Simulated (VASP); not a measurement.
# TiTc in VASP: further runs

Runs on TiTc. Level: PBEsol. Tasks: single point.

Program: VASP 6.6.1. These are calculated values, not measurements. Logs are shortened: lines on timing, memory, paths and dates and some standing lists are left out, and cuts for length are marked.

### 1 The cell of the first run

Symmetry: Pm-3m, No. 221, cubic system. Conventional cell: a = 3.110 Å, b = 3.110 Å, c = 3.110 Å, α = 90.00°, β = 90.00°, γ = 90.00°. Within 3.6 Å of Ti (site symmetry m-3m) lie 8 Tc at 2.69 Å and 6 Ti at 3.11 Å. Tc (site symmetry m-3m) has 8 Ti at 2.69 Å and 6 Tc at 3.11 Å within 3.6 Å.

### 2 Single point, PBEsol

Contents of INCAR:

```
SYSTEM = TiTc
ALGO     = Normal         ! electronic algorithm
EDIFF    = 1E-6           ! SCF threshold, eV
ENCUT    = 520            ! plane-wave cutoff, eV
GGA      = PS             ! functional
ISIF     = 2              ! what is computed and relaxed
ISMEAR   = -1             ! smearing method
LASPH    = .True.         ! aspherical terms in the spheres
LCHARG   = .True.         ! write CHGCAR
LELF     = .True.         ! ELF
LREAL    = .False.        ! projectors in reciprocal space
LVHAR    = .True.       
LWAVE    = .False.        ! write WAVECAR
NBANDS   = 20             ! bands
NELM     = 100            ! most SCF steps
PREC     = Accurate       ! precision mode
SIGMA    = 0.05           ! smearing width, eV
```

Contents of KPOINTS:

```
k-points
0
Gamma
  5 5 5
  0 0 0
```

Contents of POSCAR:

```
TiTc
1.0
    3.1100000000      0.0000000000      0.0000000000
    0.0000000000      3.1100000000      0.0000000000
    0.0000000000      0.0000000000      3.1100000000
Ti Tc
1 1
Direct
    0.5000000000      0.5000000000      0.5000000000
    0.0000000000      0.0000000000      0.0000000000
```

Potentials or basis: VASP PAW PBE potentials, release 64 (Ti_sv, Tc_pv).

The run is started by

```console
cat potpaw_PBE.64/Ti_sv/POTCAR potpaw_PBE.64/Tc_pv/POTCAR > POTCAR
mpirun -np 1 vasp_std > vasp.out
```

OUTCAR:

```text
SYSTEM = TiTc
   EDIFF = 1E-6
   ENCUT = 520
   GGA = PS
   ISIF = 2
   ISMEAR = -1
   LASPH = .True.
   LREAL = .False.
   NELM = 100
   PREC = Accurate

 ion  position               nearest neighbor table
   1  0.500  0.500  0.500-   2 2.69   2 2.69   2 2.69   2 2.69   2 2.69   2 2.69   2 2.69   2 2.69

   2  0.000  0.000  0.000-   1 2.69   1 2.69   1 2.69   1 2.69   1 2.69   1 2.69   1 2.69   1 2.69

  LATTYP: Found a simple cubic cell.
 ALAT       =     3.1100000000

  Lattice vectors:

 A1 = (   3.1100000000,   0.0000000000,   0.0000000000)
 A2 = (   0.0000000000,   3.1100000000,   0.0000000000)
 A3 = (   0.0000000000,   0.0000000000,   3.1100000000)

Analysis of symmetry for initial positions (statically):
=====================================================================
 Subroutine PRICEL returns:
 Original cell was already a primitive cell.

 Routine SETGRP: Setting up the symmetry group for a
 simple cubic supercell.

 Subroutine GETGRP returns: Found 48 space group operations
 (whereof 48 operations were pure point group operations)
 out of a pool of 48 trial point group operations.

The static configuration has the point symmetry O_h .

Analysis of symmetry for dynamics (positions and initial velocities):
=====================================================================
 Subroutine PRICEL returns:
 Original cell was already a primitive cell.

 Routine SETGRP: Setting up the symmetry group for a
 simple cubic supercell.

 Subroutine GETGRP returns: Found 48 space group operations
 (whereof 48 operations were pure point group operations)
 out of a pool of 48 trial point group operations.

The dynamic configuration has the point symmetry O_h .

 Subroutine INISYM returns: Found 48 space group operations
 (whereof 48 operations are pure point group operations),
 and found     1 'primitive' translations

----------------------------------------------------------------------------------------

                                     Primitive cell

  volume of cell :      30.0802

  direct lattice vectors                    reciprocal lattice vectors
     3.110000000  0.000000000  0.000000000     0.321543408  0.000000000  0.000000000
     0.000000000  3.110000000  0.000000000     0.000000000  0.321543408  0.000000000
     0.000000000  0.000000000  3.110000000     0.000000000  0.000000000  0.321543408

  length of vectors
     3.110000000  3.110000000  3.110000000     0.321543408  0.321543408  0.321543408

  position of ions in fractional coordinates (direct lattice)
     0.500000000  0.500000000  0.500000000
     0.000000000  0.000000000  0.000000000

  ion indices of the primitive-cell ions
   primitive index   ion index
                 1           1
                 2           2

----------------------------------------------------------------------------------------

 KPOINTS: k-points

Automatic generation of k-mesh.
 Grid dimensions read from file:
 generate k-points for:    5    5    5

 Generating k-lattice:

  Cartesian coordinates                     Fractional coordinates (reciprocal lattice)
     0.064308682  0.000000000  0.000000000     0.200000000  0.000000000  0.000000000
     0.000000000  0.064308682  0.000000000     0.000000000  0.200000000  0.000000000
     0.000000000  0.000000000  0.064308682     0.000000000  0.000000000  0.200000000

  Length of vectors
     0.064308682  0.064308682  0.064308682

  Shift w.r.t. Gamma in fractional coordinates (k-lattice)
     0.000000000  0.000000000  0.000000000

 Subroutine IBZKPT returns following result:
 ===========================================

 Found     10 irreducible k-points:

 Following reciprocal coordinates:
            Coordinates               Weight
  0.000000  0.000000  0.000000      1.000000
  0.200000  0.000000  0.000000      6.000000
  0.400000  0.000000  0.000000      6.000000
  0.200000  0.200000  0.000000     12.000000
  0.400000  0.200000  0.000000     24.000000
  0.400000  0.400000  0.000000     12.000000
  0.200000  0.200000  0.200000      8.000000
  0.400000  0.200000  0.200000     24.000000
  0.400000  0.400000  0.200000     24.000000
  0.400000  0.400000  0.400000      8.000000
   k-points           NKPTS =     10   k-points in BZ     NKDIM =     10   number of bands    NBANDS=     20
   number of dos      NEDOS =    301   number of ions     NIONS =      2
   total plane-waves  NPLWV =  13824
   dimension x,y,z NGX =    24 NGY =   24 NGZ =   24
   dimension x,y,z NGXF=    48 NGYF=   48 NGZF=   48
   ions per type =               1   1
   NGX,Y,Z   is equivalent  to a cutoff of  12.83, 12.83, 12.83 a.u.
   NGXF,Y,Z  is equivalent  to a cutoff of  25.66, 25.66, 25.66 a.u.
 SYSTEM =  TiTc
   PREC   = accura    normal or accurate (medium, high low for compatibility)
   ISTART =      0    job   : 0-new  1-cont  2-samecut
   ICHARG =      2    charge: 1-file 2-atom 10-const
   ISPIN  =      1    spin polarized calculation?
   LNONCOLLINEAR =      F non collinear calculations
   LSORBIT =      F    spin-orbit coupling
   LASPH  =      T    aspherical Exc in radial PAW
   ENCUT  =  520.0 eV  38.22 Ry    6.18 a.u.   5.78  5.78  5.78*2*pi/ulx,y,z
   NELM   =    100;   NELMIN=  2; NELMDL= -5     # of ELM steps
   EDIFF  = 0.1E-05   stopping-criterion for ELM
   LREAL  =      F    real-space projection
   EDIFFG = 0.1E-04   stopping-criterion for IOM
   NSW    =      0    number of steps for IOM
   IBRION =     -1    ionic relax: 0-MD 1-quasi-New 2-CG
   NFREE  =      0    steps in history (QN), initial steepest desc. (CG)
   ISIF   =      2    stress and relaxation
   ISYM   =      2    0-nonsym 1-usesym 2-fastsym
   POTIM  = 0.5000    time-step for ionic-motion
   TEBEG  =    0.0;   TEEND  =   0.0 temperature during run
   PSTRESS=    0.0 pullay stress
   NELECT =      25.0000    total number of electrons
   NUPDOWN=      -1.0000    fix difference up-down
   EMIN   =  10.00;   EMAX   =-10.00  energy-range for DOS
   EFERMI =   0.00;   METHOD = LEGACY
   ISMEAR =    -1;   SIGMA  =   0.05  broadening in eV -4-tet -1-fermi 0-gaus
   EFERMI_NEDOS =   21; number of points for ismear=-14 and -15
   IALGO  =     38    algorithm
   IMIX   =      4    mixing-type and parameters
     AMIX     =   0.40;   BMIX     =  1.00
     AMIX_MAG =   1.60;   BMIX_MAG =  1.00
  volume/ion in A,a.u.               =      15.04       101.50
  Fermi-wavevector in a.u.,A,eV,Ry     =   1.539198  2.908662 32.233970  2.369130
  Thomas-Fermi vector in A             =   2.645460
   LORBIT       =      0    0 simple, 1 ext, 2 COOP (PROOUT), +10 PAW based schemes
   GGA     = PS    functional components
   LHFCALC =     F    Hartree Fock is set to
   AEXX    =    0.0000 exact exchange contribution
   IVDW    =     0    specifies the selected vdW correction
   LEPSILON=     F    determine dielectric tensor
   LRPA    =     F    only Hartree local field effects (RPA)
 non-spin polarized calculation
  energy-cutoff  :      520.00
  volume of cell :       30.08
 maximum number of plane-waves:       816
 NGX is ok and might be reduce to    24
   NGX = 11   NGY = 11   NGZ = 11

 number of electron      24.9999995 magnetization

 Free energy of the ion-electron system (eV)
  ---------------------------------------------------
  ext. energy  EPLUGINS =         0.00000000
  ---------------------------------------------------
  free energy    TOTEN  =       -20.46295105 eV

  energy without entropy =      -20.43921419  energy(sigma->0) =      -20.45108262

 E-fermi :  10.2875     XC(G=0): -12.9997

 val. band max:       10.2807889704   @ k =   0.4000   0.4000   0.2000
 cond. band min:      10.4262396053   @ k =   0.2000   0.0000   0.0000
 fundamental gap:      0.1454506349
 Fermi energy:        10.2874991738

 k-point     1 :       0.0000    0.0000    0.0000
  band No.  band energies     occupation
      1     -45.6933      2.00000
      2     -27.6853      2.00000
      3     -27.6853      2.00000
      4     -27.6853      2.00000
      5     -21.9286      2.00000
      6     -21.9286      2.00000
[... 12 lines left out ...]
     19      20.1122      0.00000
     20      20.1122      0.00000

 k-point     2 :       0.2000    0.0000    0.0000
  band No.  band energies     occupation
      1     -45.6878      2.00000
      2     -27.7457      2.00000
      3     -27.6735      2.00000
      4     -27.6735      2.00000
      5     -22.0123      2.00000
      6     -21.9341      2.00000
[... 12 lines left out ...]
     19      17.9287      0.00000
     20      22.2560      0.00000

 k-point     3 :       0.4000    0.0000    0.0000
  band No.  band energies     occupation
      1     -45.6789      2.00000
      2     -27.8420      2.00000
      3     -27.6544      2.00000
      4     -27.6544      2.00000
      5     -22.1455      2.00000
      6     -21.9432      2.00000
[... 12 lines left out ...]
     19      15.0765      0.00000
     20      26.1647      0.00000

 k-point     4 :       0.2000    0.2000    0.0000
  band No.  band energies     occupation
      1     -45.6817      2.00000
      2     -27.7536      2.00000
      3     -27.7284      2.00000
      4     -27.6635      2.00000
      5     -22.0275      2.00000
      6     -21.9821      2.00000
[... 12 lines left out ...]
     19      18.6641      0.00000
     20      20.6315      0.00000

 k-point     5 :       0.4000    0.2000    0.0000
  band No.  band energies     occupation
      1     -45.6717      2.00000
      2     -27.8490      2.00000
      3     -27.7332      2.00000
      4     -27.6474      2.00000
      5     -22.1186      2.00000
      6     -21.9918      2.00000
[... 12 lines left out ...]
     19      15.5808      0.00000
     20      22.8137      0.00000

 k-point     6 :       0.4000    0.4000    0.0000
  band No.  band energies     occupation
      1     -45.6601      2.00000
      2     -27.8642      2.00000
      3     -27.8548      2.00000
      4     -27.6359      2.00000
      5     -22.0812      2.00000
      6     -22.0643      2.00000
[... 12 lines left out ...]
     19      15.0556      0.00000
     20      21.0000      0.00000

 k-point     7 :       0.2000    0.2000    0.2000
  band No.  band energies     occupation
      1     -45.6752      2.00000
      2     -27.7394      2.00000
      3     -27.7394      2.00000
      4     -27.7238      2.00000
      5     -22.0187      2.00000
      6     -21.9910      2.00000
[... 12 lines left out ...]
     19      20.4993      0.00000
     20      20.4993      0.00000

 k-point     8 :       0.4000    0.2000    0.2000
  band No.  band energies     occupation
      1     -45.6647      2.00000
      2     -27.8468      2.00000
      3     -27.7300      2.00000
      4     -27.7163      2.00000
      5     -22.1042      2.00000
      6     -22.0056      2.00000
[... 12 lines left out ...]
     19      16.9472      0.00000
     20      22.5591      0.00000

 k-point     9 :       0.4000    0.4000    0.2000
  band No.  band energies     occupation
      1     -45.6533      2.00000
      2     -27.8458      2.00000
      3     -27.8421      2.00000
      4     -27.7059      2.00000
      5     -22.0879      2.00000
      6     -22.0799      2.00000
[... 12 lines left out ...]
     19      17.4647      0.00000
     20      20.7981      0.00000

 k-point    10 :       0.4000    0.4000    0.4000
  band No.  band energies     occupation
      1     -45.6423      2.00000
      2     -27.8234      2.00000
      3     -27.8157      2.00000
      4     -27.8157      2.00000
      5     -22.1055      2.00000
      6     -22.1055      2.00000
[... 12 lines left out ...]
     19      20.3290      0.00000
     20      20.3290      0.00000

------------------------ aborting loop because EDIFF is reached ----------------------------------------

  FORCE on cell =-STRESS in cart. coord.  units (eV):
  Direction    XX          YY          ZZ          XY          YZ          ZX
  --------------------------------------------------------------------------------------
  -------------------------------------------------------------------------------------
  Total       -1.4641688     -1.4641688     -1.4641688     -0.0000000     -0.0000000      0.0000000
  in kB      -77.9867054    -77.9867054    -77.9867054     -0.0000000     -0.0000000      0.0000000
  external PRESSURE =     -77.9867054 kB  Pullay stress =       0.0000000 kB

 VOLUME and BASIS-vectors are now :
 -----------------------------------------------------------------------------
  energy-cutoff  :      520.00
  volume of cell :       30.08
      direct lattice vectors                 reciprocal lattice vectors
     3.110000000  0.000000000  0.000000000     0.321543408  0.000000000  0.000000000
     0.000000000  3.110000000  0.000000000     0.000000000  0.321543408  0.000000000
     0.000000000  0.000000000  3.110000000     0.000000000  0.000000000  0.321543408

 POSITION                                       TOTAL-FORCE (eV/Angst)
 -----------------------------------------------------------------------------------
      1.55500      1.55500      1.55500         0.000000      0.000000      0.000000
      0.00000      0.00000      0.00000         0.000000      0.000000      0.000000
 -----------------------------------------------------------------------------------
    total drift:                                0.000000      0.000000     -0.000000

  FREE ENERGIE OF THE ION-ELECTRON SYSTEM (eV)
  ---------------------------------------------------
  free  energy   TOTEN  =       -20.4629510481 eV

  energy  without entropy=      -20.4392141874  energy(sigma->0) =      -20.45108262
```

It took 13 s on 1 thread of Intel Xeon 8259CL, shared host; peak memory 0.14 GiB.

Results:

```
Free energy            : -20.4630 eV
Pressure               : -7.8 GPa
Band gap on the k mesh : zero (an odd number of electrons rules out a gap without spin polarisation)
```

Levels at points of the mesh, in eV from the Fermi level:
| k point | band 11 | band 12 | band 13 | band 14 | band 15 | band 16 |
| --- | --- | --- | --- | --- | --- | --- |
| (0.00, 0.00, 0.00) | -0.16 | -0.16 | -0.16 | 2.62 | 2.62 | 4.32 |

Caveat: the k points lie up to 0.40 Å⁻¹ apart, too coarse for converged energies and pressures of a metal; the PAW data sets were made with another functional, which shifts forces and pressure a little.

(Part 1 of 2 ends here.)
